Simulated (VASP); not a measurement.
Si: single point with PBEsol

Crystal: Si.

```
CELL_PARAMETERS angstrom
2.66079 0.00000 0.00000
-1.33039 2.30431 0.00000
0.00000 0.00000 4.55902
ATOMIC_POSITIONS crystal
Si 0.33333 0.66667 0.25000
Si 0.66667 0.33333 0.75000
```

```
Program             : VASP 6.6.1
Task                : single point
Functional          : PBEsol
Potentials or basis : VASP PAW PBE potentials, release 64 (Si)
Cutoff              : 520 eV
k mesh              : 22 × 22 × 12
Occupations         : fermi-dirac, width 0.1 eV
Spin                : no spin polarisation
```

```yaml
Pressure: 0.1 GPa
Band_gap_on_the_k_mesh: zero (band 4 reaches 19.81 eV, above the bottom of band 5 at 7.14 eV)
```

Levels at points of the mesh, in eV from the Fermi level:
| k point | band 2 | band 3 | band 4 | band 5 | band 6 | band 7 |
| --- | --- | --- | --- | --- | --- | --- |
| (0.00, 0.00, 0.00) | -8.40 | -7.40 | 9.22 | 9.22 | 10.40 | 10.45 |
| (0.50, 0.00, 0.00) | -7.79 | -2.05 | -1.64 | -1.58 | -0.11 | 3.89 |
| (0.00, 0.00, 0.50) | -13.06 | 0.37 | 0.37 | 10.55 | 10.55 | 10.55 |
| (0.50, 0.00, 0.50) | -6.65 | -6.09 | -6.09 | 5.38 | 5.38 | 5.68 |

It took 32 s on 1 thread of Intel(R) Xeon(R) 6975P-C (Granite Rapids) (shared host), peak memory 0.2 GiB.

Caveat: the PAW data sets were made with another functional, which shifts forces and pressure a little.
